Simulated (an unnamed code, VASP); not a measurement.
# ZnSe (Stilleite): VASP beside the unnamed code, part 2 of 2

Wanted: the spread between two codes on one cell, functional and k mesh. The cell is taken from a series of runs on this material, whose earlier steps may have relaxed, scaled, displaced or heated it; both programs get it as it stands.

VASP 6.6.1 and the unnamed code.

So far: The starting structure; VASP: zone-centre phonons, LDA.

### 3. The unnamed code: zone-centre phonons, LDA

Level of this step: the unnamed code beside VASP: Kohn-Sham DFT, plane waves, LDA (unnamed code).

The unnamed code runs on its PAW soft_1 files.

The same cell, functional (in two slightly different forms) and mesh now go to the unnamed code, which takes its cutoff from its data sets.

File input.yaml:

```yaml
crystal:
  lattice:
    - [0.0, 2.6723284084, 2.9144434983]
    - [2.6723284084, 0.0, 2.9144434983]
    - [2.6723284084, 2.6723284084, 0.0]
  atoms:
    - { symbol: Zn, position: [0.0, 0.0, 0.0] }
    - { symbol: Se, position: [0.75, 0.75, 0.75] }
kpoints:
  mp_grid: { grid: [12, 12, 12] }
hamiltonian:
  xc: lda
  pseudopotentials: { kind: paw, paw: { folder: soft_1 }, xc_functional: pbe }
scf:
  occupations: { method: fixed }
output:
  eigenvalues: true
phonons:
  method: dfpt
  dielectric: true
  rigid_motions: translations
```

Launch:

```
$ dft run input.yaml --threads 4 --pin off --max-ram 10240MiB --backend cpu --events-out ev --progress --plain --runs-dir out
```

Numbers of over 12 decimals in the logs are rounded to 6 here.

Output:

```text
Engine: dft, aarch64-unknown-linux-gnu
Pseudopotentials: kind: paw
Pseudopotential: Zn, paw, valence charge 12, recommended cutoff 420 eV (normal), soft_1/Zn.paw
Pseudopotential: Se, paw, valence charge 16, recommended cutoff 420 eV (normal), soft_1/Se.paw
Functional definition: SPW92
  exchange = slater_x
  correlation = pw_c
Crystal: 2 atoms, lattice volume = 41.626 Å³
Basis set: ecut = 420 eV, 813 PW (Γ), exchange–correlation on 54×54×54 points (8 copies of the dense FFT grid, shifted against one another)
Bands: 18, of which v1, the nominal top of the filled ones, is band 14 counted from 1 (13 counted from 0)
Symmetry: 8 space group operations
k-points: 868 of 1728 (irreducible under 1 space group operation, time reversal used)
Non-local potential: Zn, projectors of the file, l = 0: 2, l = 1: 2, l = 2: 3, l = 3: 1
Non-local potential: Se, projectors of the file, l = 0: 2, l = 1: 2, l = 2: 3, l = 3: 1
PAW form: soft (Blöchl's): semilocal exchange-correlation on the pseudo side does not see the compensation charge
PAW frozen core: Zn, regenerated for the run's functional, and the local potential with it (the file was generated under x = pbe(κ = 0.804, μ = 0.219515), c = pbe(β = 0.066725))
PAW frozen core: Se, regenerated for the run's functional, and the local potential with it (the file was generated under x = pbe(κ = 0.804, μ = 0.219515), c = pbe(β = 0.066725))
PAW one-centre angular grid: Zn, 590 points (default); XC on 64 Gauss nodes
PAW one-centre angular grid: Se, 590 points (default); XC on 64 Gauss nodes
Initial density: superposition of atomic densities (chi_scale 0.1, normalization cell, long waves kept (reshape's long-wave potential 0.00 eV rms))
Initial wavefunctions: pseudopotential atomic-orbital guess
Functional: x = slater, c = lda
SCF iter   1: F=—  HF=-8631.155274 eV  |F-HF|=—  |Δ(HF+E_count)|=         —  Δρ=6.00e-2  dr2=9.50e-1  ethr=3.10e-3  ⟨swp⟩=4.2  Hψ=74688  notcnv=0  defer=1431
preconditioner: auto → none  [insulator: Δε(μ)=1.238 eV  Ē_g=13.181 eV  n_scr=14 (ndim 8)  ℏωp=24.4 eV  f_vac=0.025  ε∞_Penn≈4.4]
SCF iter   2: F=—  HF=-8630.911433 eV  |F-HF|=—  |Δ(HF+E_count)|=   2.44e-1  Δρ=2.72e-2  dr2=1.86e-1  ethr=3.10e-3  ⟨swp⟩=3.0  Hψ=34451  notcnv=0  defer=1657
SCF iter   3: F=—  HF=-8630.829276 eV  |F-HF|=—  |Δ(HF+E_count)|=   8.22e-2  Δρ=1.20e-2  dr2=3.13e-2  ethr=6.63e-4  ⟨swp⟩=2.0  Hψ=31160  notcnv=0  defer=1680
SCF iter   4: F=—  HF=-8630.820980 eV  |F-HF|=—  |Δ(HF+E_count)|=   8.30e-3  Δρ=2.72e-3  dr2=1.66e-3  ethr=1.12e-4  ⟨swp⟩=2.5  Hψ=28829  notcnv=0  defer=1714
SCF iter   5: F=—  HF=-8630.821312 eV  |F-HF|=—  |Δ(HF+E_count)|=   3.32e-4  Δρ=9.58e-4  dr2=2.77e-4  ethr=5.93e-6  ⟨swp⟩=2.2  Hψ=28296  notcnv=0  defer=1734
SCF iter   6: F=—  HF=-8630.821346 eV  |F-HF|=—  |Δ(HF+E_count)|=   3.41e-5  Δρ=5.52e-5  dr2=9.11e-7  ethr=9.89e-7  ⟨swp⟩=2.0  Hψ=29513  notcnv=0  defer=1730
SCF iter   7: F=—  HF=-8630.821345 eV  |F-HF|=—  |Δ(HF+E_count)|=   1.26e-6  Δρ=1.61e-5  dr2=1.29e-7  ethr=3.26e-9  ⟨swp⟩=2.0  Hψ=27776  notcnv=0  defer=126
SCF iter   8: F=—  HF=-8630.821345 eV  |F-HF|=—  |Δ(HF+E_count)|=   5.23e-8  Δρ=7.40e-6  dr2=1.13e-8  ethr=4.60e-10  ⟨swp⟩=2.0  Hψ=22833  notcnv=0  defer=119
SCF iter   9: F=—  HF=-8630.821345 eV  |F-HF|=—  |Δ(HF+E_count)|=   2.12e-9  Δρ=9.02e-7  dr2=1.76e-10  ethr=4.05e-11  ⟨swp⟩=2.9  Hψ=30687  notcnv=0  defer=110
SCF iter  10: F=-8630.821345 eV  HF=-8630.821345 eV  |F-HF|=3.64e-12  |Δ(HF+E_count)|=  6.37e-11  Δρ=8.39e-8  dr2=1.30e-12  ethr=1.00e-12  ⟨swp⟩=8.0  Hψ=99745  notcnv=0
SCF 1 converged in 10 iterations: F = -8630.821345 eV  dr2 = 1.30e-12
  greatest PAW one-centre occupation: 1.000 electrons in one spin orbital (limit 2), on the Se atom at site 1 (counted from 0), in its partial waves of l = 2
NSCF: frozen V_eff on 3 k-points
DFPT response loops at Γ: preconditioner auto → none (the input reference at scf.mixing.eps_inf says where Resta's filter doesn't serve); β = 0.50; Broyden in place of MSR1
── the response to a field inside a basis, on 14×14×14 k-points: an SCF that follows is theirs, and a resumed run solves both again ──
Bands: 15, of which v1, the nominal top of the filled ones, is band 14 counted from 1 (13 counted from 0)
k-points: 735
Initial density: handed on by an earlier stage of this run
Initial wavefunctions: pseudopotential atomic-orbital guess (no wavefunctions were taken with the density)
Eigensolver: Dense (735 Hₖ)
SCF iter   1: F=—  HF=-8630.820660 eV  |F-HF|=—  |Δ(HF+E_count)|=         —  Δρ=1.60e-4  dr2=3.41e-6  ethr=1.00e-1
preconditioner: auto → none  [insulator: Δε(μ)=1.316 eV  Ē_g=9.837 eV  n_scr=14 (ndim 8)  ℏωp=24.4 eV  f_vac=0.079  ε∞_Penn≈7.2]
SCF iter   2: F=—  HF=-8630.820658 eV  |F-HF|=—  |Δ(HF+E_count)|=   1.67e-6  Δρ=1.72e-4  dr2=5.25e-6  ethr=1.22e-8
SCF iter   3: F=—  HF=-8630.820660 eV  |F-HF|=—  |Δ(HF+E_count)|=   2.17e-6  Δρ=1.45e-4  dr2=4.99e-6  ethr=1.22e-8
SCF iter   4: F=-8630.820658 eV  HF=-8630.820658 eV  |F-HF|=1.54e-8  |Δ(HF+E_count)|=   2.52e-6  Δρ=1.14e-5  dr2=2.60e-8  ethr=1.22e-8
SCF 1 converged in 4 iterations: F = -8630.820658 eV  dr2 = 2.60e-8
DFPT response loops at Γ: mixed as the last ones told, above
WARN: field response: ε∞ stands inside a basis, on 14×14×14 points; the force constants stand on the 12×12×12 k-mesh, whose period is 11.69 times the interband length at k = (0.0000, 0.0000, 0.0000), direct gap 1.233 eV, under 14: take them and everything formed from them as unconverged, and compare with a denser kpoints.mp_grid
SCF converged after 10 iterations
Free energy (F): -8630.821345 eV
Harris-Foulkes:  -8630.821345 eV  (|F-HF|=3.64e-12)
Internal energy: -8630.821345 eV  (E = F + TS)
E sigma→0 (E₀):  -8630.821345 eV
Fermi energy:    7.603050 eV
--- Per-component energies (eV) ---
  E_band       = -373.049395
  E_kinetic    = 261.752152
  E_local      = -4708.079644  (includes V_loc(G=0)·N_el)
  E_nonlocal   = 471.564742
  E_hartree    = 2181.010684
  E_xc         = -163.650870
  E_vxc        = -143.671008  (∫ρ·V_xc dr)
  E_paw        = -3870.988903  (= ΣΔE_a)
  E_vpaw       = -616.636332  (= ΣTr[D̂ρ^β])
  E_aug_tail   = -0.000688  (compensation charges beyond the density's cutoff)
  E_ewald      = -2806.203320
  E_core_change = 3.774503  (= ΣΔE_core)
  E_smearing   = -0.000000  (= −TS)
  E_closure    = 0.000000  (closes the sum)
  Σ components = -8630.821345   (vs F -8630.821345, Δ=0.00e0)
--- Band table (eV; the first three rows and the last of 868) ---
  k-point 0: bands = [... 10 lower, 0.9147, 7.1894, 7.6031, 7.6031, 8.8356, 13.2006, 13.2006, 13.2238]
  k-point 1: bands = [... 10 lower, 0.9126, 6.6123, 7.2686, 7.5329, 9.4803, 13.0591, 13.3452, 13.4156]
  k-point 2: bands = [... 10 lower, 0.9077, 5.3735, 6.9941, 7.3554, 10.1119, 13.1128, 13.7003, 13.7955]
  k-point 867: bands = [... 10 lower, 1.0872, 1.6209, 6.1715, 6.7680, 9.8665, 13.5461, 14.1579, 16.0854]
--- Phonons (Γ-DFPT): 4 representative perturbations + reference, on 868 of 1728 k-points (Σ response iterations 13) ---
  k mesh reduced under 1 symmetry operation, with k and −k counted as one. Each operation leaves every solved perturbation unchanged. A smaller set is not considered because the run solves the response to a homogeneous field
  ASR residual: 1.070e-4 → 0.000e0 eV/Å²; symmetrization residual: 9.862e-6 eV/Å²
  ASR residual per site (eV/Å²): 1.07e-4 2.00e-5
  Γ frequencies (cm⁻¹): 0.00 0.00 0.00 225.36 225.36 235.84
  ε∞ (high-frequency dielectric tensor):
        7.411950     0.000000     0.000000
        0.000000     7.411950     0.000000
        0.000000     0.000000     7.756510
  ε⁰ (static dielectric tensor: ions relaxed, cell fixed):
        9.622784    -0.000000    -0.000000
       -0.000000     9.622784    -0.000000
       -0.000000    -0.000000    10.380973
  ε⁰ − ε∞ (ionic part):
        2.210834    -0.000000    -0.000000
       -0.000000     2.210834    -0.000000
       -0.000000    -0.000000     2.624463
  softest optical mode at Γ: 225.36 cm⁻¹; the repairs (sum rule, projections) moved no ω² at Γ by more than (0.83 cm⁻¹)²
  Born effective charges Z* (e; rows j = field, columns β = displacement):
    site 0:
         1.84323    0.00000    0.00000
         0.00000    1.84323   -0.00000
        -0.00000    0.00000    2.10163
    site 1:
        -1.84323    0.00000   -0.00000
         0.00000   -1.84323    0.00000
         0.00000   -0.00000   -2.10163
  Z* charge neutrality: 1.058e-3 e pre-enforcement
  solved inside a basis spanned on kpoints, on 14×14×14 k-points transformed towards the longest dipole: ε∞ is read to err by 2.1e-2, Z* by 1.8e-2 e (field_mesh: kpoints solves on kpoints); Z* is corrected for what the basis lacks
  optical modes at Γ without the LO–TO term, one row a degenerate level:
      ω (cm⁻¹)  modes    IR ((D/Å)²/amu)
        225.36      2             4.3829
        235.84      1             2.8489
  optical modes at Γ + LO–TO along q̂ = [1.0000, 0.0000, 0.0000]:
      ω (cm⁻¹)  modes    IR ((D/Å)²/amu)
        225.36      1             2.1914
        235.84      1             2.8489
        256.78      1             2.1914
  optical modes at Γ + LO–TO along q̂ = [0.0000, 1.0000, 0.0000]:
      ω (cm⁻¹)  modes    IR ((D/Å)²/amu)
        225.36      1             2.1914
        235.84      1             2.8489
        256.78      1             2.1914
  optical modes at Γ + LO–TO along q̂ = [0.0000, 0.0000, 1.0000]:
      ω (cm⁻¹)  modes    IR ((D/Å)²/amu)
        225.36      2             4.3829
        272.84      1             2.8489
```

It took 2.6 min on 4 threads of Arm Neoverse V2, shared host; peak memory 3.3 GiB.

Reading the cycles: dr2 is the Hartree energy of the density residual (eV), the measure of convergence; HF is the Harris–Foulkes estimate of the energy, which meets the free energy F at convergence.

### 4. Comparison

Known differences besides the potentials themselves: fixed occupations in the unnamed code, narrow Gaussian smearing in VASP; VASP's response is taken on the typed mesh, the unnamed code refines its own for the field response alone; the data sets hold 28 valence electrons in the unnamed code (on its PAW soft_1 files) and 18 in VASP; the cutoff is 420 eV in the unnamed code and 500 eV in VASP; VASP's log shows a relativistic correction to its local exchange, the unnamed code's none. Total energies have different zeros and are not compared.

Compared:

```
                                     quantity  unnamed  VASP  difference
                                        ε∞ xx    7.41   7.43     -0.30 %
                                        ε∞ yy    7.41   7.43     -0.30 %
                                        ε∞ zz    7.76   7.71     +0.62 %
Born charge of Zn1 (mean of the diagonal) (e)    1.93   1.93        0.00
Born charge of Se2 (mean of the diagonal) (e)   -1.93  -1.93        0.00
                   optical mode 1 to 2 (cm⁻¹)   225.4  227.1     -0.78 %
                        optical mode 3 (cm⁻¹)   235.8  237.8     -0.82 %
```

Modes are paired by rising frequency, not by their patterns, so a pair may set unlike modes beside each other; they are those without the splitting of longitudinal modes.

### 5. Outcome

```
r.m.s. difference of the optical zone-centre modes, each program's sorted by frequency (zone-centre phonons, LDA) : 1.8 cm⁻¹
difference in optical mode 3 (zone-centre phonons, LDA)                                                           : -0.8 %
```

**Reading.** The r.m.s. difference of the optical zone-centre modes, each program's sorted by frequency is 1.8 cm⁻¹ (zone-centre phonons, LDA). The data sets hold unlike numbers of valence electrons (28 in the unnamed code and 18 in VASP), so part of the differences may come from the potentials. Among the rows given in per cent, the largest difference of the zone-centre phonons, LDA pair is in optical mode 3, -0.8 %. How closely two codes agree says nothing of how well the functional describes the real material.

[Lines on the potential files, build, host, timing and source positions are cut from VASP's logs without a mark.]

[Logs are printed without paths, hosts, clocks, repeated set-up lines and the standing remarks that a program may print on its own settings, such as how far it seeks lower states.]

[Hosts, paths, dates, database ids (printed as entryN), source tags and the programs' standing remarks are cut or masked in the printed files.]

[VASP runs that did not converge can be left out without a line of their own.]
